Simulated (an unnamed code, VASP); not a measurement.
# Cross-check of GaN between VASP and the unnamed code

Aim: how closely do two programs agree when they are given the same cell, functional and k mesh?

Main program and level: unnamed code; plane waves, with VASP 6.6.1 beside it; band structure at LDA.

### Step 1. Starting point

It takes space group F-43m (No. 216, cubic). The conventional cell has a = 4.507 Å, b = 4.507 Å, c = 4.507 Å, α = 90.00°, β = 90.00°, γ = 90.00°. Nearest to Ga lie 4 N at 1.95 Å. N has 4 Ga at 1.95 Å nearest. Farther neighbours and most contacts between anions are not listed.

### Step 2. The unnamed code: band structure, LDA

The unnamed code runs on its default PAW (the set named soft_2) files.

The same path points are solved in both programs, so levels can be compared one by one.

The input, input.yaml:

```yaml
crystal:
  lattice:
    - [0.0, 2.2535006075, 2.2535006075]
    - [2.2535006075, 0.0, 2.2535006075]
    - [2.2535006075, 2.2535006075, 0.0]
  atoms:
    - { symbol: Ga, position: [0.0, 0.0, 0.0] }
    - { symbol: "N", position: [0.25, 0.25, 0.25] }
hamiltonian:
  xc: lda
  pseudopotentials: { kind: paw }
kpoints:
  mp_grid: { grid: [10, 10, 10] }
  band_path:
    path:
      - [0.0, 0.0, 0.0]
      - [0.18182, 0.0, 0.18182]
      - [0.36364, 0.0, 0.36364]
      - [0.5, 0.0, 0.5]
      - [0.5, 0.09091, 0.59091]
      - [0.5, 0.18182, 0.68182]
      - [0.5, 0.25, 0.75]
      - [0.45455, 0.29545, 0.75]
      - [0.40909, 0.34091, 0.75]
      - [0.375, 0.375, 0.75]
      - [0.20455, 0.20455, 0.40909]
      - [0.06818, 0.06818, 0.13636]
      - [0.04545, 0.04545, 0.04545]
      - [0.22727, 0.22727, 0.22727]
      - [0.40909, 0.40909, 0.40909]
      - [0.51136, 0.47727, 0.51136]
      - [0.55682, 0.38636, 0.55682]
      - [0.60227, 0.29545, 0.60227]
      - [0.61364, 0.25, 0.63636]
      - [0.56818, 0.25, 0.68182]
      - [0.51136, 0.25, 0.73864]
      - [0.5, 0.29545, 0.70455]
      - [0.5, 0.38636, 0.61364]
      - [0.5, 0.47727, 0.52273]
      - [0.47727, 0.47727, 0.54545]
      - [0.43182, 0.43182, 0.63636]
      - [0.38636, 0.38636, 0.72727]
      - [0.60227, 0.20455, 0.60227]
      - [0.55682, 0.11364, 0.55682]
      - [0.5, 0.0, 0.5]
    npoints: 1
scf:
  occupations: { method: gaussian, width: 0.01 }
  n_extra_bands: 7
output:
  forces: true
  stress: true
  eigenvalues: true
```

Command:

```bash
$ dft run input.yaml --threads 2 --pin off --max-ram 4608MiB --backend cpu --events-out ev --progress --plain --runs-dir out
```

Numbers of over 12 decimals in the logs are rounded to 6 here.

What it wrote:

```text
scf.n_extra_bands = 7 over 9 filled bands (N_el = 18.0): the run solves 16 bands
Engine: dft, aarch64-unknown-linux-gnu
Pseudopotentials: kind: paw
Pseudopotential: Ga, paw, valence charge 13, recommended cutoff 420 eV (normal), Ga.paw
Pseudopotential: N, paw, valence charge 5, recommended cutoff 420 eV (normal), N.paw
Functional definition: SPW92
  exchange = slater_x
  correlation = pw_c
Crystal: 2 atoms, lattice volume = 22.888 Å³
Basis set: ecut = 420 eV, 459 PW (Γ)
Bands: 16, of which v1, the nominal top of the filled ones, is band 9 counted from 1 (8 counted from 0)
Symmetry: 24 space group operations
Space group: F-43m (ITA 216), of the structure as read, at distance tolerance 2.8e-5 Å
k-points: 47 of 1000 (time reversal used)
Non-local potential: Ga, projectors of the file, l = 0: 2, l = 1: 2, l = 2: 3, l = 3: 1
Non-local potential: N, projectors of the file, l = 0: 2, l = 1: 2, l = 2: 1
PAW form: soft (Blöchl's): semilocal exchange-correlation on the pseudo side does not see the compensation charge
PAW frozen core: Ga, regenerated for the run's functional, and the local potential with it (the file was generated under x = pbe(κ = 0.804, μ = 0.219515), c = pbe(β = 0.066725))
PAW frozen core: N, regenerated for the run's functional, and the local potential with it (the file was generated under x = pbe(κ = 0.804, μ = 0.219515), c = pbe(β = 0.066725))
PAW one-centre angular grid: Ga, 590 points (default); XC on 64 Gauss nodes
PAW one-centre angular grid: N, 110 points (default); XC on 64 Gauss nodes
Initial density: superposition of atomic densities (neutral atoms: chi_scale 0, normalization atom), corrected by the library's trained network
Initial wavefunctions: pseudopotential atomic-orbital guess
Functional: x = slater, c = lda
SCF iter   1: F=—  HF=-4082.078606 eV  |F-HF|=—  |Δ(HF+E_count)|=         —  Δρ=1.33e-2  dr2=3.88e-2  ethr=1.77e-3  ⟨swp⟩=5.0  Hψ=3808  notcnv=0
preconditioner: auto → none  [insulator: Δε(μ)=1.625 eV  Ē_g=22.734 eV  σ=0.010 eV  W_gap=1.00  n_scr=8 (ndim 8)  ℏωp=32.9 eV  f_vac=0.001  D(μ)=0.00/eV (n_scr^D=0)  ε∞_Penn≈3.1]
SCF iter   2: F=—  HF=-4082.068975 eV  |F-HF|=—  |Δ(HF+E_count)|=   9.63e-3  Δρ=4.99e-3  dr2=6.47e-3  ethr=2.16e-4  ⟨swp⟩=2.0  Hψ=1331  notcnv=0  defer=108
SCF iter   3: F=—  HF=-4082.067308 eV  |F-HF|=—  |Δ(HF+E_count)|=   1.67e-3  Δρ=1.24e-3  dr2=1.71e-4  ethr=3.59e-5  ⟨swp⟩=2.7  Hψ=1147  notcnv=0  defer=110
SCF iter   4: F=—  HF=-4082.067112 eV  |F-HF|=—  |Δ(HF+E_count)|=   1.96e-4  Δρ=3.69e-4  dr2=9.44e-6  ethr=9.51e-7  ⟨swp⟩=2.0  Hψ=1284  notcnv=0  defer=110
SCF iter   5: F=—  HF=-4082.067114 eV  |F-HF|=—  |Δ(HF+E_count)|=   2.24e-6  Δρ=2.87e-5  dr2=1.14e-7  ethr=5.24e-8  ⟨swp⟩=2.0  Hψ=1065  notcnv=0  defer=110
SCF iter   6: F=-4082.067114 eV  HF=-4082.067114 eV  |F-HF|=5.27e-10  |Δ(HF+E_count)|=   1.78e-8  Δρ=4.95e-6  dr2=1.69e-9  ethr=5.56e-10  ⟨swp⟩=7.0  Hψ=2873  notcnv=0
SCF 1 converged in 6 iterations: F = -4082.067114 eV  dr2 = 1.69e-9
  greatest PAW one-centre occupation: 0.996 electrons in one spin orbital (limit 2), on the Ga atom at site 0 (counted from 0), in its partial waves of l = 2
NSCF: frozen V_eff on 30 k-points
SCF converged after 6 iterations
Free energy (F): -4082.067114 eV
Harris-Foulkes:  -4082.067114 eV  (|F-HF|=5.27e-10)
Internal energy: -4082.067114 eV  (E = F + TS)
E sigma→0 (E₀):  -4082.067114 eV
Fermi energy:    10.145952 eV
--- Per-component energies (eV) ---
  E_band       = -13.126162
  E_kinetic    = 246.491930
  E_local      = -1953.273857  (includes V_loc(G=0)·N_el)
  E_nonlocal   = 477.479940
  E_hartree    = 895.543994
  E_xc         = -127.673364
  E_vxc        = -133.992796  (∫ρ·V_xc dr)
  E_paw        = -2035.009446  (= ΣΔE_a)
  E_vpaw       = -440.919350  (= ΣTr[D̂ρ^β])
  E_aug_tail   = 0.000119  (compensation charges beyond the density's cutoff)
  E_ewald      = -1587.434954
  E_core_change = 1.808524  (= ΣΔE_core)
  E_smearing   = -0.000000  (= −TS)
  E_closure    = 0.000000  (closes the sum)
  Σ components = -4082.067114   (vs F -4082.067114, Δ=0.00e0)
--- Forces (eV/Å), atoms counted from 1 ---
  atom   1  Ga     0.00000000    -0.00000000     0.00000000
  atom   2  N     -0.00000000     0.00000000     0.00000000
  max |Σ_I F_I| component: 3.70e-17 eV/Å
--- Stress (GPa, compression-positive) ---
       -6.485313       0.000000      -0.000000
        0.000000      -6.485313       0.000000
       -0.000000       0.000000      -6.485313
  P = ⅓ Tr σ = -6.4853 GPa (-64.853 kbar)
--- Band table (eV; the first three rows and the last of 47) ---
  k-point 0: bands = [... 5 lower, -3.9908, 9.2798, 9.2798, 9.2798, 11.0121, 19.3981, 19.3981, 19.3981, ... 3 higher]
  k-point 1: bands = [... 5 lower, -3.9921, 8.1860, 9.1724, 9.1724, 11.8525, 18.8983, 19.5617, 19.5617, ... 3 higher]
  k-point 2: bands = [... 5 lower, -3.9910, 6.3673, 8.9060, 8.9060, 12.9034, 18.1283, 19.8277, 19.8277, ... 3 higher]
  k-point 46: bands = [... 5 lower, -1.8489, 3.4438, 5.6458, 5.6716, 15.0113, 17.3114, 19.8734, 20.2713, ... 3 higher]
```

The job ended after 1.6 s (2 threads of Arm Neoverse V1, shared host; peak memory 0.28 GiB; 3 s of CPU time).

Reading the cycles: dr2 is the Hartree energy of the density residual (eV), the measure of convergence; HF is the Harris–Foulkes estimate of the energy, which meets the free energy F at convergence.

### Step 3. VASP: band structure, LDA

The same cell, functional (in two slightly different forms), mesh and smearing now go to VASP, with its own data sets and cutoff.

Lines of VASP's logs that name or quote its potential files are left out.

The input, INCAR:

```
SYSTEM = GaN
PREC = Accurate
ENCUT = 450
EDIFF = 1E-08
NELM = 100
ISMEAR = 0
SIGMA = 0.01
LREAL = .FALSE.
ALGO = Normal
GGA = CA
NBANDS = 15
LORBIT = 11
LWAVE = .TRUE.
LCHARG = .FALSE.
KPAR = 8
```

The input, POSCAR:

```
GaN
1.0
    0.0000000000      2.2535006075      2.2535006075
    2.2535006075      0.0000000000      2.2535006075
    2.2535006075      2.2535006075      0.0000000000
Ga N
1 1
Direct
    0.0000000000      0.0000000000      0.0000000000
    0.2500000000      0.2500000000      0.2500000000
```

The input, KPOINTS:

```
Automatic mesh
0
Gamma
10 10 10
0 0 0
```

The input, KPOINTS_OPT:

```
Line mode
12
Line-mode
Reciprocal
  0.00000000   0.00000000   0.00000000 GAMMA
  0.50000000   0.00000000   0.50000000 X

  0.50000000   0.00000000   0.50000000 X
  0.50000000   0.25000000   0.75000000 W

  0.50000000   0.25000000   0.75000000 W
  0.37500000   0.37500000   0.75000000 K

  0.37500000   0.37500000   0.75000000 K
  0.00000000   0.00000000   0.00000000 GAMMA

  0.00000000   0.00000000   0.00000000 GAMMA
  0.50000000   0.50000000   0.50000000 L

  0.50000000   0.50000000   0.50000000 L
  0.62500000   0.25000000   0.62500000 U

  0.62500000   0.25000000   0.62500000 U
  0.50000000   0.25000000   0.75000000 W

  0.50000000   0.25000000   0.75000000 W
  0.50000000   0.50000000   0.50000000 L

  0.50000000   0.50000000   0.50000000 L
  0.37500000   0.37500000   0.75000000 K

  0.62500000   0.25000000   0.62500000 U
  0.50000000   0.00000000   0.50000000 X
```

PAW data sets: Ga_d_GW and N_GW (LDA family, release 64).

Command:

```bash
$ mpirun -np 8 vasp_std
```

What it wrote:

```text
[banner, memory and clock lines left out]
running    8 mpi-ranks, on    1 nodes
 distrk:  each k-point on    1 cores,    8 groups
 distr:  one band on    1 cores,    1 groups

 POSCAR found type information on POSCAR GaN
 POSCAR found :  2 types and       2 ions
|                                                                             |
|           W    W    AA    RRRRR   N    N  II  N    N   GGGG   !!!           |
|           W    W   A  A   R    R  NN   N  II  NN   N  G    G  !!!           |
|           W    W  A    A  R    R  N N  N  II  N N  N  G       !!!           |
|           W WW W  AAAAAA  RRRRR   N  N N  II  N  N N  G  GGG   !            |
|           WW  WW  A    A  R   R   N   NN  II  N   NN  G    G                |
|           W    W  A    A  R    R  N    N  II  N    N   GGGG   !!!           |
|                                                                             |
|     For optimal performance we recommend to set                             |
|       NCORE = 2 up to number-of-cores-per-socket                            |
|     NCORE specifies how many cores store one orbital (NPAR=cpu/NCORE).      |
|     This setting can greatly improve the performance of VASP for DFT.       |
|     The default, NCORE=1 might be grossly inefficient on modern             |
|     multi-core architectures or massively parallel machines. Do your        |
|     Unfortunately you need to use the default for GW and RPA                |
|     calculations (for HF NCORE is supported but not extensively tested      |
|     yet).                                                                   |
|                                                                             |

 LDA part: xc-table for (Slater(with rela. corr.)+CA(PZ))
 , standard interpolation
 POSCAR, INCAR and KPOINTS ok, starting setup
 FFT: planning ... GRIDC
 FFT: planning ... GRID_SOFT
 FFT: planning ... GRID
 WAVECAR not read
 entering main loop
       N       E                     dE             d eps       ncg     rms          rms(c)
DAV:   1     0.130290754004E+03    0.13029E+03   -0.10384E+04  1521   0.178E+03
DAV:   2    -0.694515005190E+01   -0.13724E+03   -0.12988E+03  1592   0.381E+02
DAV:   3    -0.157568933375E+02   -0.88117E+01   -0.87551E+01  1781   0.110E+02
DAV:   4    -0.159158280474E+02   -0.15893E+00   -0.15891E+00  1669   0.165E+01
DAV:   5    -0.159205709857E+02   -0.47429E-02   -0.47429E-02  1864   0.284E+00    0.110E+01
DAV:   6    -0.139896646066E+02    0.19309E+01   -0.52186E+00  2171   0.497E+01    0.522E+00
DAV:   7    -0.139558021112E+02    0.33862E-01   -0.28351E-01  1837   0.941E+00    0.325E+00
DAV:   8    -0.139322636745E+02    0.23538E-01   -0.69006E-02  1679   0.343E+00    0.408E-01
DAV:   9    -0.139303577018E+02    0.19060E-02   -0.72631E-03  2280   0.207E+00    0.775E-02
DAV:  10    -0.139304130839E+02   -0.55382E-04   -0.55210E-04  1721   0.360E-01    0.147E-02
DAV:  11    -0.139304075859E+02    0.54980E-05   -0.34766E-05  2349   0.136E-01    0.542E-03
DAV:  12    -0.139304077708E+02   -0.18496E-06   -0.31199E-06  1760   0.309E-02    0.195E-03
DAV:  13    -0.139304077616E+02    0.91995E-08   -0.33254E-07  2010   0.631E-03    0.227E-04
DAV:  14    -0.139304077552E+02    0.64429E-08   -0.63141E-09  1080   0.139E-03
   1 F= -.13930408E+02 E0= -.13930408E+02  d E =-.272166E-87
 Start KPOINTS_OPT (optional k-point list driver)
k-point batch [1-47\120]
       N       E                     dE             ncg
DAV:   1     0.181740509148E+04   -0.26549E+05     1591
DAV:   2    -0.399804120193E+04   -0.58154E+04     1613
DAV:   3    -0.438059244307E+04   -0.38255E+03     1774
DAV:   4    -0.438768067702E+04   -0.70882E+01     1711
DAV:   5    -0.438788850068E+04   -0.20782E+00     1850
DAV:   6    -0.438789898535E+04   -0.10485E-01     1923
DAV:   7    -0.438789931560E+04   -0.33025E-03     1996
DAV:   8    -0.438789932587E+04   -0.10269E-04     1923
DAV:   9    -0.438789932591E+04   -0.40674E-07     1542
DAV:  10    -0.438789932592E+04   -0.17808E-08     1237
[...]
k-point batch [95-120\120]
       N       E                     dE             ncg
DAV:   1     0.170205218620E+05   -0.18320E+05      860
DAV:   2     0.137611164380E+05   -0.32594E+04      885
DAV:   3     0.135438101759E+05   -0.21731E+03      976
DAV:   4     0.135398254229E+05   -0.39848E+01      913
DAV:   5     0.135397085908E+05   -0.11683E+00     1079
DAV:   6     0.135397033343E+05   -0.52565E-02     1010
DAV:   7     0.135397031990E+05   -0.13536E-03     1140
DAV:   8     0.135397031950E+05   -0.40184E-05     1066
DAV:   9     0.135397031949E+05   -0.11469E-07      869
DAV:  10     0.135397031949E+05   -0.26921E-09      747
 writing wavefunctions
```

Parts of OUTCAR (step 3):

```text
ion  position               nearest neighbor table
   1  0.000  0.000  0.000-   2 1.95   2 1.95   2 1.95   2 1.95
   2  0.250  0.250  0.250-   1 1.95   1 1.95   1 1.95   1 1.95

  LATTYP: Found a face centered cubic cell.
 ALAT       =     4.5070012150

 Subroutine GETGRP returns: Found 24 space group operations
 (whereof 24 operations were pure point group operations)

The static configuration has the point symmetry T_d .

 Found     47 irreducible k-points:

   k-points           NKPTS =     47   k-points in BZ     NKDIM =     47   number of bands    NBANDS=     15

   dimension x,y,z NGX =    24 NGY =   24 NGZ =   24
   dimension x,y,z NGXF=    48 NGYF=   48 NGZF=   48

   ENCUT  =  450.0 eV  33.07 Ry    5.75 a.u.   5.51  5.51  5.51*2*pi/ulx,y,z

   NELECT =      18.0000    total number of electrons

 k-points in reciprocal lattice and weights: Automatic mesh
   0.00000000  0.00000000  0.00000000       0.001
   0.10000000  0.00000000  0.00000000       0.008
   0.20000000  0.00000000  0.00000000       0.008
   0.30000000  0.00000000  0.00000000       0.008
   0.40000000  0.00000000  0.00000000       0.008
   0.50000000  0.00000000  0.00000000       0.004
   0.10000000  0.10000000  0.00000000       0.006
   0.20000000  0.10000000  0.00000000       0.024
   0.30000000  0.10000000  0.00000000       0.024
[...]
-0.30000000  0.40000000  0.20000000       0.024
  -0.30000000  0.50000000  0.20000000       0.012

 average (electrostatic) potential at core
       1 -64.9708       2 -64.5810

 E-fermi :   4.9663

 k-point     1 :       0.0000    0.0000    0.0000
  band No.  band energies     occupation
    ...
      5      -8.4573      2.00000
      6      -8.4573      2.00000
      7       4.8282      2.00000
      8       4.8282      2.00000
      9       4.8282      2.00000
     10       6.5779      0.00000
     11      14.9399      0.00000
     12      14.9399      0.00000
     13      14.9399      0.00000
     14      22.1636      0.00000
    ...

 k-point     2 :       0.1000    0.0000    0.0000
  band No.  band energies     occupation
    ...
      5      -8.4587      2.00000
      6      -8.4587      2.00000
      7       3.7388      2.00000
      8       4.7208      2.00000
      9       4.7208      2.00000
     10       7.4157      0.00000
     11      14.4449      0.00000
     12      15.1040      0.00000
     13      15.1040      0.00000
     14      22.1430      0.00000
    ...

 k-point     3 :       0.2000    0.0000    0.0000
  band No.  band energies     occupation
    ...
      5      -8.4575      2.00000
      6      -8.4575      2.00000
      7       1.9214      2.00000
      8       4.4564      2.00000
      9       4.4564      2.00000
     10       8.4666      0.00000
     11      13.6809      0.00000
     12      15.3710      0.00000
     13      15.3710      0.00000
     14      21.0504      0.00000
    ...

  Total       -1.0107428     -1.0107428     -1.0107428     -0.0000000      0.0000000      0.0000000
  in kB      -70.7535430    -70.7535430    -70.7535430     -0.0000000      0.0000000      0.0000000
  external PRESSURE =     -70.7535430 kB  Pullay stress =       0.0000000 kB

  energy-cutoff  :      450.00
  volume of cell :       22.89
      direct lattice vectors                 reciprocal lattice vectors
     0.000000000  2.253500607  2.253500607    -0.221877020  0.221877020  0.221877020
     2.253500607  0.000000000  2.253500607     0.221877020 -0.221877020  0.221877020
     2.253500607  2.253500607  0.000000000     0.221877020  0.221877020 -0.221877020

 POSITION                                       TOTAL-FORCE (eV/Angst)
 -----------------------------------------------------------------------------------
      0.00000      0.00000      0.00000         0.000000      0.000000      0.000000
      1.12675      1.12675      1.12675        -0.000000     -0.000000     -0.000000
 -----------------------------------------------------------------------------------
    total drift:                                0.000002      0.000002      0.000002

  FREE ENERGIE OF THE ION-ELECTRON SYSTEM (eV)
  ---------------------------------------------------
  free  energy   TOTEN  =       -13.9304077552 eV

  energy  without entropy=      -13.9304077552  energy(sigma->0) =      -13.93040776

 total charge
# of ion       s       p       d       tot
------------------------------------------
    1        0.791   0.910  10.124  11.825
    2        1.188   2.438   0.000   3.626
--------------------------------------------------
tot          1.979   3.348  10.124  15.451

[... 3 further parts left out ...]
```

The run ends at a pressure of -7.08 GPa.

### Step 4. Comparison

Known differences besides the PAW data sets themselves: the two LDA forms differ slightly; the cutoff is 420 eV in the unnamed code and 450 eV in VASP; the unnamed code makes its cores anew for this functional, VASP keeps those of its LDA data sets. Total energies have different zeros and are not compared.

Both answers:

| quantity | unnamed code | VASP | difference |
| --- | --- | --- | --- |
| gap over the path points (eV) | 1.732 | 1.750 | -0.017 |

Levels at points of the path, from each program's valence-band top (eV; 3 filled, then empty):

| k (reciprocal lattice) | unnamed code | VASP |
| --- | --- | --- |
| 0.000 0.000 0.000 | 0.00 0.00 0.00 1.73 10.12 | 0.00 0.00 0.00 1.75 10.11 |
| 0.182 0.000 0.182 | -2.36 -0.93 -0.93 4.01 8.04 | -2.36 -0.93 -0.93 4.02 8.04 |
| 0.364 0.000 0.364 | -5.11 -2.33 -2.33 3.90 6.71 | -5.10 -2.33 -2.33 3.89 6.72 |
| 0.500 0.000 0.500 | -6.21 -2.73 -2.73 3.26 6.48 | -6.20 -2.73 -2.73 3.25 6.49 |
| 0.500 0.091 0.591 | -6.11 -3.05 -3.02 3.96 6.95 | -6.10 -3.04 -3.01 3.95 6.96 |
| 0.500 0.182 0.682 | -5.88 -3.55 -3.54 5.46 7.88 | -5.87 -3.55 -3.54 5.45 7.91 |
| 0.500 0.250 0.750 | -5.78 -3.74 -3.69 6.12 8.22 | -5.77 -3.74 -3.69 6.12 8.25 |
| 0.455 0.295 0.750 | -5.84 -4.06 -3.09 5.79 8.00 | -5.83 -4.06 -3.09 5.79 8.02 |
| 0.409 0.341 0.750 | -5.92 -4.26 -2.40 5.12 7.76 | -5.92 -4.26 -2.40 5.11 7.78 |
| 0.375 0.375 0.750 | -5.95 -4.30 -2.20 4.89 7.71 | -5.94 -4.31 -2.19 4.88 7.73 |

Among the levels compared (up to four filled and three empty ones at each point), filled levels agree within 12 meV and empty ones within 25 meV.

### Step 5. Looking for the cause

An all-electron run, which needs no data sets, serves as referee.

| run | difference in gap over the path points (eV) |
| --- | --- |
| as above | -0.017 |
| unnamed code's all-electron LAPW method | -0.013 |

The further unnamed-code run took 13 s on 2 threads of Arm Neoverse V1, shared host.

### Step 6. What came out

| Quantity | Value |
| --- | --- |
| difference in gap over the path points (band structure, LDA) | -0.017 eV |

What this shows: The difference in gap over the path points is -0.017 eV (band structure, LDA), within the 0.08 eV picked in this series as the mark of a large difference. For band structure, LDA: no further run halves the difference in gap over the path points; only the unnamed code's side was varied. The all-electron run, which needs no data set, lies 0.013 eV from VASP and 0.0047 eV from the unnamed code's PAW result, so it sides with the unnamed code. How closely two codes agree says nothing of how well the functional describes the real material.

[Lines on the potential files, build, host, timing and source positions are cut from VASP's logs without a mark.]

[Logs are printed without paths, hosts, clocks, repeated set-up lines and the standing remarks that a program may print on its own settings, such as how far it seeks lower states.]

[Hosts, paths, dates, database ids (printed as entryN), source tags and the programs' standing remarks are cut or masked in the printed files.]
